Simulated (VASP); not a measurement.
# YSe (I4/mmm) in VASP: notebook, part 2 of 2

VASP 6.6.1.

## 3. Single point, r2SCAN (strain +0.030 along x and y, +0.000 along z)

Input file POSCAR:

```
YSe
1.0
    0.0000000000      2.9612500000      2.8750000000
    2.9612500000      0.0000000000      2.8750000000
    2.9612500000      2.9612500000      0.0000000000
Y Se
1 1
Direct
    0.0000000000      0.0000000000      0.0000000000
    0.5000000000      0.5000000000      0.5000000000
```

Input file INCAR.step1:

```
ALGO = Normal
EDIFF = 1E-4
ENCUT = 520
GGA = PE
ISMEAR = 0
LASPH = T
LCHARG = F
LREAL = F
LWAVE = T
NBANDS = 16
NELM = 100
PREC = Accurate
SIGMA = 0.15
```

Input file INCAR.step2:

```
ALGO = Normal
EDIFF = 1E-7
ENCUT = 520
ISIF = 2
ISMEAR = 0
ISTART = 1
LASPH = T
LCHARG = F
LMIXTAU = T
LREAL = F
LWAVE = F
METAGGA = R2SCAN
NBANDS = 16
NELM = 100
PREC = Accurate
SIGMA = 0.15
```

Input file KPOINTS:

```
k-points
0
Gamma
  14 14 14
```

Potentials or basis: VASP PAW PBE potentials, release 64 (Y_sv, Se).

Launch:

```bash
$ cat potpaw_PBE.64/Y_sv/POTCAR potpaw_PBE.64/Se/POTCAR > POTCAR
$ cp INCAR.step1 INCAR
$ mpirun -np 1 vasp_std > vasp.out
$ cp INCAR.step2 INCAR
$ mpirun -np 1 vasp_std > vasp.out
```

OUTCAR:

```text
EDIFF = 1E-7
   ENCUT = 520
   ISIF = 2
   ISMEAR = 0
   ISTART = 1
   LASPH = T
   LREAL = F
   METAGGA = R2SCAN
   NELM = 100
   PREC = Accurate

 ion  position               nearest neighbor table
   1  0.000  0.000  0.000-   2 2.88   2 2.88   2 2.96   2 2.96   2 2.96   2 2.96
   2  0.500  0.500  0.500-   1 2.88   1 2.88   1 2.96   1 2.96   1 2.96   1 2.96

  LATTYP: Found a body centered tetragonal cell.
 ALAT       =     4.1878399116
 C/A-ratio  =     1.3730228761

  Lattice vectors:

 A1 = (   0.0000000000,  -2.9612500000,  -2.8750000000)
 A2 = (   0.0000000000,   2.9612500000,  -2.8750000000)
 A3 = (   2.9612500000,   0.0000000000,   2.8750000000)

Analysis of symmetry for initial positions (statically):
=====================================================================
 Subroutine PRICEL returns:
 Original cell was already a primitive cell.

 Routine SETGRP: Setting up the symmetry group for a
 body centered tetragonal supercell.

 Subroutine GETGRP returns: Found 16 space group operations
 (whereof 16 operations were pure point group operations)
 out of a pool of 16 trial point group operations.

The static configuration has the point symmetry D_4h.

Analysis of symmetry for dynamics (positions and initial velocities):
=====================================================================
 Subroutine PRICEL returns:
 Original cell was already a primitive cell.

 Routine SETGRP: Setting up the symmetry group for a
 body centered tetragonal supercell.

 Subroutine GETGRP returns: Found 16 space group operations
 (whereof 16 operations were pure point group operations)
 out of a pool of 16 trial point group operations.

The dynamic configuration has the point symmetry D_4h.

 Subroutine INISYM returns: Found 16 space group operations
 (whereof 16 operations are pure point group operations),
 and found     1 'primitive' translations

----------------------------------------------------------------------------------------

                                     Primitive cell

  volume of cell :      50.4218

  direct lattice vectors                    reciprocal lattice vectors
     0.000000000  2.961250000  2.875000000    -0.168847615  0.168847615  0.173913043
     2.961250000  0.000000000  2.875000000     0.168847615 -0.168847615  0.173913043
     2.961250000  2.961250000  0.000000000     0.168847615  0.168847615 -0.173913043

  length of vectors
     4.127302577  4.127302577  4.187839912     0.295406129  0.295406129  0.295406129

  position of ions in fractional coordinates (direct lattice)
     0.000000000  0.000000000  0.000000000
     0.500000000  0.500000000  0.500000000

  ion indices of the primitive-cell ions
   primitive index   ion index
                 1           1
                 2           2

----------------------------------------------------------------------------------------

 KPOINTS: k-points

Automatic generation of k-mesh.
 Grid dimensions read from file:
 generate k-points for:   14   14   14

 Generating k-lattice:

  Cartesian coordinates                     Fractional coordinates (reciprocal lattice)
    -0.012060544  0.012060544  0.012422360     0.071428571  0.000000000  0.000000000
     0.012060544 -0.012060544  0.012422360     0.000000000  0.071428571  0.000000000
     0.012060544  0.012060544 -0.012422360     0.000000000  0.000000000  0.071428571

  Length of vectors
     0.021100438  0.021100438  0.021100438

  Shift w.r.t. Gamma in fractional coordinates (k-lattice)
     0.000000000  0.000000000  0.000000000

 Subroutine IBZKPT returns following result:
 ===========================================

 Found    244 irreducible k-points:

 Following reciprocal coordinates:
            Coordinates               Weight
  0.000000  0.000000  0.000000      1.000000
  0.071429  0.000000  0.000000      8.000000
  0.142857  0.000000  0.000000      8.000000
  0.214286  0.000000  0.000000      8.000000
  0.285714  0.000000  0.000000      8.000000
  0.357143  0.000000  0.000000      8.000000
[... 16 lines left out ...]
  0.214286  0.142857  0.000000      8.000000
  0.285714  0.142857  0.000000      8.000000
 [... further k-points ...]
   k-points           NKPTS =    244   k-points in BZ     NKDIM =    244   number of bands    NBANDS=     16
   number of dos      NEDOS =    301   number of ions     NIONS =      2
   total plane-waves  NPLWV =  32768
   dimension x,y,z NGX =    32 NGY =   32 NGZ =   32
   dimension x,y,z NGXF=    64 NGYF=   64 NGZF=   64
   ions per type =               1   1
   NGX,Y,Z   is equivalent  to a cutoff of  12.89, 12.89, 12.70 a.u.
   NGXF,Y,Z  is equivalent  to a cutoff of  25.78, 25.78, 25.41 a.u.
 SYSTEM =  unknown system
   PREC   = accura    normal or accurate (medium, high low for compatibility)
   ISTART =      1    job   : 0-new  1-cont  2-samecut
   ICHARG =      0    charge: 1-file 2-atom 10-const
   ISPIN  =      1    spin polarized calculation?
   LNONCOLLINEAR =      F non collinear calculations
   LSORBIT =      F    spin-orbit coupling
   LASPH  =      T    aspherical Exc in radial PAW
   ENCUT  =  520.0 eV  38.22 Ry    6.18 a.u.   7.67  7.67  7.79*2*pi/ulx,y,z
   NELM   =    100;   NELMIN=  2; NELMDL=  0     # of ELM steps
   EDIFF  = 0.1E-06   stopping-criterion for ELM
   LREAL  =      F    real-space projection
   EDIFFG = 0.1E-05   stopping-criterion for IOM
   NSW    =      0    number of steps for IOM
   IBRION =     -1    ionic relax: 0-MD 1-quasi-New 2-CG
   NFREE  =      0    steps in history (QN), initial steepest desc. (CG)
   ISIF   =      2    stress and relaxation
   ISYM   =      2    0-nonsym 1-usesym 2-fastsym
   POTIM  = 0.5000    time-step for ionic-motion
   TEBEG  =    0.0;   TEEND  =   0.0 temperature during run
   PSTRESS=    0.0 pullay stress
   NELECT =      17.0000    total number of electrons
   NUPDOWN=      -1.0000    fix difference up-down
   EMIN   =  10.00;   EMAX   =-10.00  energy-range for DOS
   EFERMI =   0.00;   METHOD = LEGACY
   ISMEAR =     0;   SIGMA  =   0.15  broadening in eV -4-tet -1-fermi 0-gaus
   EFERMI_NEDOS =   21; number of points for ismear=-14 and -15
   IALGO  =     38    algorithm
   IMIX   =      4    mixing-type and parameters
     AMIX     =   0.40;   BMIX     =  1.00
     AMIX_MAG =   1.60;   BMIX_MAG =  1.00
  volume/ion in A,a.u.               =      25.21       170.13
  Fermi-wavevector in a.u.,A,eV,Ry     =   1.139423  2.153198 17.664250  1.298286
  Thomas-Fermi vector in A             =   2.276127
   LORBIT       =      0    0 simple, 1 ext, 2 COOP (PROOUT), +10 PAW based schemes
   METAGGA = R2SCAN    functional components
   LHFCALC =     F    Hartree Fock is set to
   AEXX    =    0.0000 exact exchange contribution
   IVDW    =     0    specifies the selected vdW correction
   LEPSILON=     F    determine dielectric tensor
   LRPA    =     F    only Hartree local field effects (RPA)
 non-spin polarized calculation
 Gauss-broadening in eV      SIGMA  =   0.15
  energy-cutoff  :      520.00
  volume of cell :       50.42
 maximum number of plane-waves:      1387
   NGX = 15   NGY = 15   NGZ = 15

 number of electron      17.0000000 magnetization

 Free energy of the ion-electron system (eV)
  ---------------------------------------------------
  ext. energy  EPLUGINS =         0.00000000
  ---------------------------------------------------
  free energy    TOTEN  =       -38.58460310 eV

  energy without entropy =      -38.57183116  energy(sigma->0) =      -38.57821713

 E-fermi :   5.8130     XC(G=0): -10.3772

 val. band max:        5.8129516424   @ k =   0.5000   0.0000   0.2143
 cond. band min:       5.8145602687   @ k =  -0.1429   0.0714   0.2143
 fundamental gap:      0.0016086263
 Fermi energy:         5.8130158542

 k-point     1 :       0.0000    0.0000    0.0000
  band No.  band energies     occupation
      1     -39.8451      2.00000
      2     -19.1425      2.00000
      3     -19.1425      2.00000
      4     -19.1360      2.00000
      5     -10.0297      2.00000
      6       2.2417      2.00000
[... 8 lines left out ...]
     15      12.2601      0.00000
     16      16.9940      0.00000
[... 419 lines left out ...]
 k-point    24 :       0.2857    0.1429    0.0000
  band No.  band energies     occupation
      1     -39.8378      2.00000
      2     -19.2472      2.00000
      3     -19.1664      2.00000
      4     -19.1566      2.00000
      5      -9.5483      2.00000
      6      -0.0888      2.00000
[... 8 lines left out ...]
     15      13.1755      0.00000
     16      13.9615      0.00000

 [... further k-points ...]

------------------------ aborting loop because EDIFF is reached ----------------------------------------

  FORCE on cell =-STRESS in cart. coord.  units (eV):
  Direction    XX          YY          ZZ          XY          YZ          ZX
  --------------------------------------------------------------------------------------
  -------------------------------------------------------------------------------------
  Total       -1.6816349     -1.6816349     -0.2976676      0.0000000     -0.0000000     -0.0000000
  in kB      -53.4348155    -53.4348155     -9.4585410      0.0000000     -0.0000000     -0.0000000
  external PRESSURE =     -38.7760573 kB  Pullay stress =       0.0000000 kB

 VOLUME and BASIS-vectors are now :
 -----------------------------------------------------------------------------
  energy-cutoff  :      520.00
  volume of cell :       50.42
      direct lattice vectors                 reciprocal lattice vectors
     0.000000000  2.961250000  2.875000000    -0.168847615  0.168847615  0.173913043
     2.961250000  0.000000000  2.875000000     0.168847615 -0.168847615  0.173913043
     2.961250000  2.961250000  0.000000000     0.168847615  0.168847615 -0.173913043

 POSITION                                       TOTAL-FORCE (eV/Angst)
 -----------------------------------------------------------------------------------
      0.00000      0.00000      0.00000        -0.000000      0.000000      0.000000
      2.96125      2.96125      2.87500         0.000000     -0.000000      0.000000
 -----------------------------------------------------------------------------------
    total drift:                                0.000000     -0.000000     -0.000000

  FREE ENERGIE OF THE ION-ELECTRON SYSTEM (eV)
  ---------------------------------------------------
  free  energy   TOTEN  =       -38.5846031007 eV

  energy  without entropy=      -38.5718311618  energy(sigma->0) =      -38.57821713
```

OUTCAR.step1:

```text
EDIFF = 1E-4
   ENCUT = 520
   GGA = PE
   ISMEAR = 0
   LASPH = T
[... 677 lines left out ...]
 -----------------------------------------------------------------------------------
      0.00000      0.00000      0.00000        -0.000000      0.000000      0.000000
      2.96125      2.96125      2.87500         0.000000      0.000000      0.000000
 -----------------------------------------------------------------------------------
    total drift:                                0.000000     -0.000000     -0.000000

  FREE ENERGIE OF THE ION-ELECTRON SYSTEM (eV)
  ---------------------------------------------------
  free  energy   TOTEN  =       -13.4548047772 eV

  energy  without entropy=      -13.4413143956  energy(sigma->0) =      -13.44805959
```

Run time: 10 min. Hardware: 1 thread of Intel Xeon Platinum 8375C at 2.90GHz (Ice Lake), shared host; peak memory 0.38 GiB.

What came out:

```
Free energy            : -38.5846 eV
Pressure               : -3.9 GPa
Band gap on the k mesh : zero (an odd number of electrons rules out a gap without spin polarisation)
```

Caveat: the cell differs from its parent crystal (strain +0.030 along x and y, +0.000 along z); the cell stands under tension; the PAW data sets were made with another functional, which shifts forces and pressure a little; an odd number of electrons without spin polarisation forces a metal; a magnetic or distorted state may lie lower.

## 4. Single point, r2SCAN (strain +0.015 along x and y, +0.030 along z)

Input file POSCAR:

```
YSe
1.0
    0.0000000000      2.9181250000      2.9612500000
    2.9181250000      0.0000000000      2.9612500000
    2.9181250000      2.9181250000      0.0000000000
Y Se
1 1
Direct
    0.0000000000      0.0000000000      0.0000000000
    0.5000000000      0.5000000000      0.5000000000
```

Input file INCAR.step1:

```
  ALGO = Normal
  EDIFF = 1E-4
  ENCUT = 520
  GGA = PE
  ISMEAR = 0
  LASPH = True
  LCHARG = False
  LREAL = False
  LWAVE = True
  NBANDS = 16
  NELM = 60
  PREC = Accurate
  SIGMA = 0.15
```

Input file INCAR.step2:

```
  ALGO = Normal
  EDIFF = 1E-7
  ENCUT = 520
  ISIF = 2
  ISMEAR = 0
  ISTART = 1
  LASPH = True
  LCHARG = False
  LMIXTAU = True
  LREAL = False
  LWAVE = False
  METAGGA = R2SCAN
  NBANDS = 16
  NELM = 60
  PREC = Accurate
  SIGMA = 0.15
```

KPOINTS is that of step 3.

Launch:

```bash
$ cat potpaw_PBE.64/Y_sv/POTCAR potpaw_PBE.64/Se/POTCAR > POTCAR
$ cp INCAR.step1 INCAR
$ mpirun -np 1 vasp_std > vasp.out
$ cp INCAR.step2 INCAR
$ mpirun -np 1 vasp_std > vasp.out
```

Run time: 12 min. Hardware: 1 thread of Intel Xeon Platinum 8375C at 2.90GHz (Ice Lake), shared host; peak memory 0.38 GiB.

It converged, with:

```yaml
Free_energy: -38.5946 eV
Pressure: -4.0 GPa
Band_gap_on_the_k_mesh: zero (an odd number of electrons rules out a gap without spin polarisation)
```

Stress tensor (GPa, compression positive):
```
-3.35  0.00  0.00
 0.00 -3.35  0.00
 0.00  0.00 -5.36
```

Levels at points of the mesh, in eV from the Fermi level:
| k point | band 5 | band 6 | band 7 | band 8 | band 9 | band 10 | band 11 | band 12 | band 13 | band 14 |
| --- | --- | --- | --- | --- | --- | --- | --- | --- | --- | --- |
| (0.00, 0.00, 0.00) | -15.84 | -3.57 | -3.55 | -3.55 | -0.27 | -0.15 | -0.15 | 0.43 | 0.58 | 0.71 |
| (0.50, 0.00, 0.00) | -14.93 | -7.09 | -5.20 | -5.20 | 1.68 | 2.13 | 2.17 | 2.22 | 5.27 | 5.38 |
| (0.50, 0.50, 0.00) | -15.29 | -5.96 | -4.37 | -4.37 | -2.02 | 1.54 | 2.40 | 2.95 | 2.95 | 3.12 |
| (0.50, 0.00, 0.50) | -15.28 | -5.90 | -4.43 | -4.41 | -2.02 | 1.57 | 2.38 | 2.89 | 2.99 | 3.17 |

Caveat: the cell differs from its parent crystal (strain +0.015 along x and y, +0.030 along z); the cell stands under tension; the PAW data sets were made with another functional, which shifts forces and pressure a little; an odd number of electrons without spin polarisation forces a metal; a magnetic or distorted state may lie lower.

## 5. The runs side by side

| cell | gap on the mesh (eV) | pressure (GPa) |
| --- | --- | --- |
| a = 4.096, b = 4.096, c = 4.127 Å, angles 59.8, 59.8, 60.5°, 2 atoms | none | -1.9 |
| a = 4.127, b = 4.127, c = 4.188 Å, angles 59.5, 59.5, 61.0°, 2 atoms | none | -3.9 |
| a = 4.157, b = 4.157, c = 4.127 Å, angles 60.2, 60.2, 59.5°, 2 atoms | none | -4.0 |

Alike in all rows: task single point; level r2SCAN; potentials or basis VASP PAW PBE potentials, release 64 (Y_sv, Se); no spin polarisation; k mesh 14 × 14 × 14; cutoff (eV) 520; smearing gaussian 0.15 eV.

Caveats: the PAW data sets were made with another functional, which shifts forces and pressure a little; an odd number of electrons without spin polarisation forces a metal; a magnetic or distorted state may lie lower; the cell stands under tension (at least some runs).

Absolute energies hang on the potentials; compare differences alone.
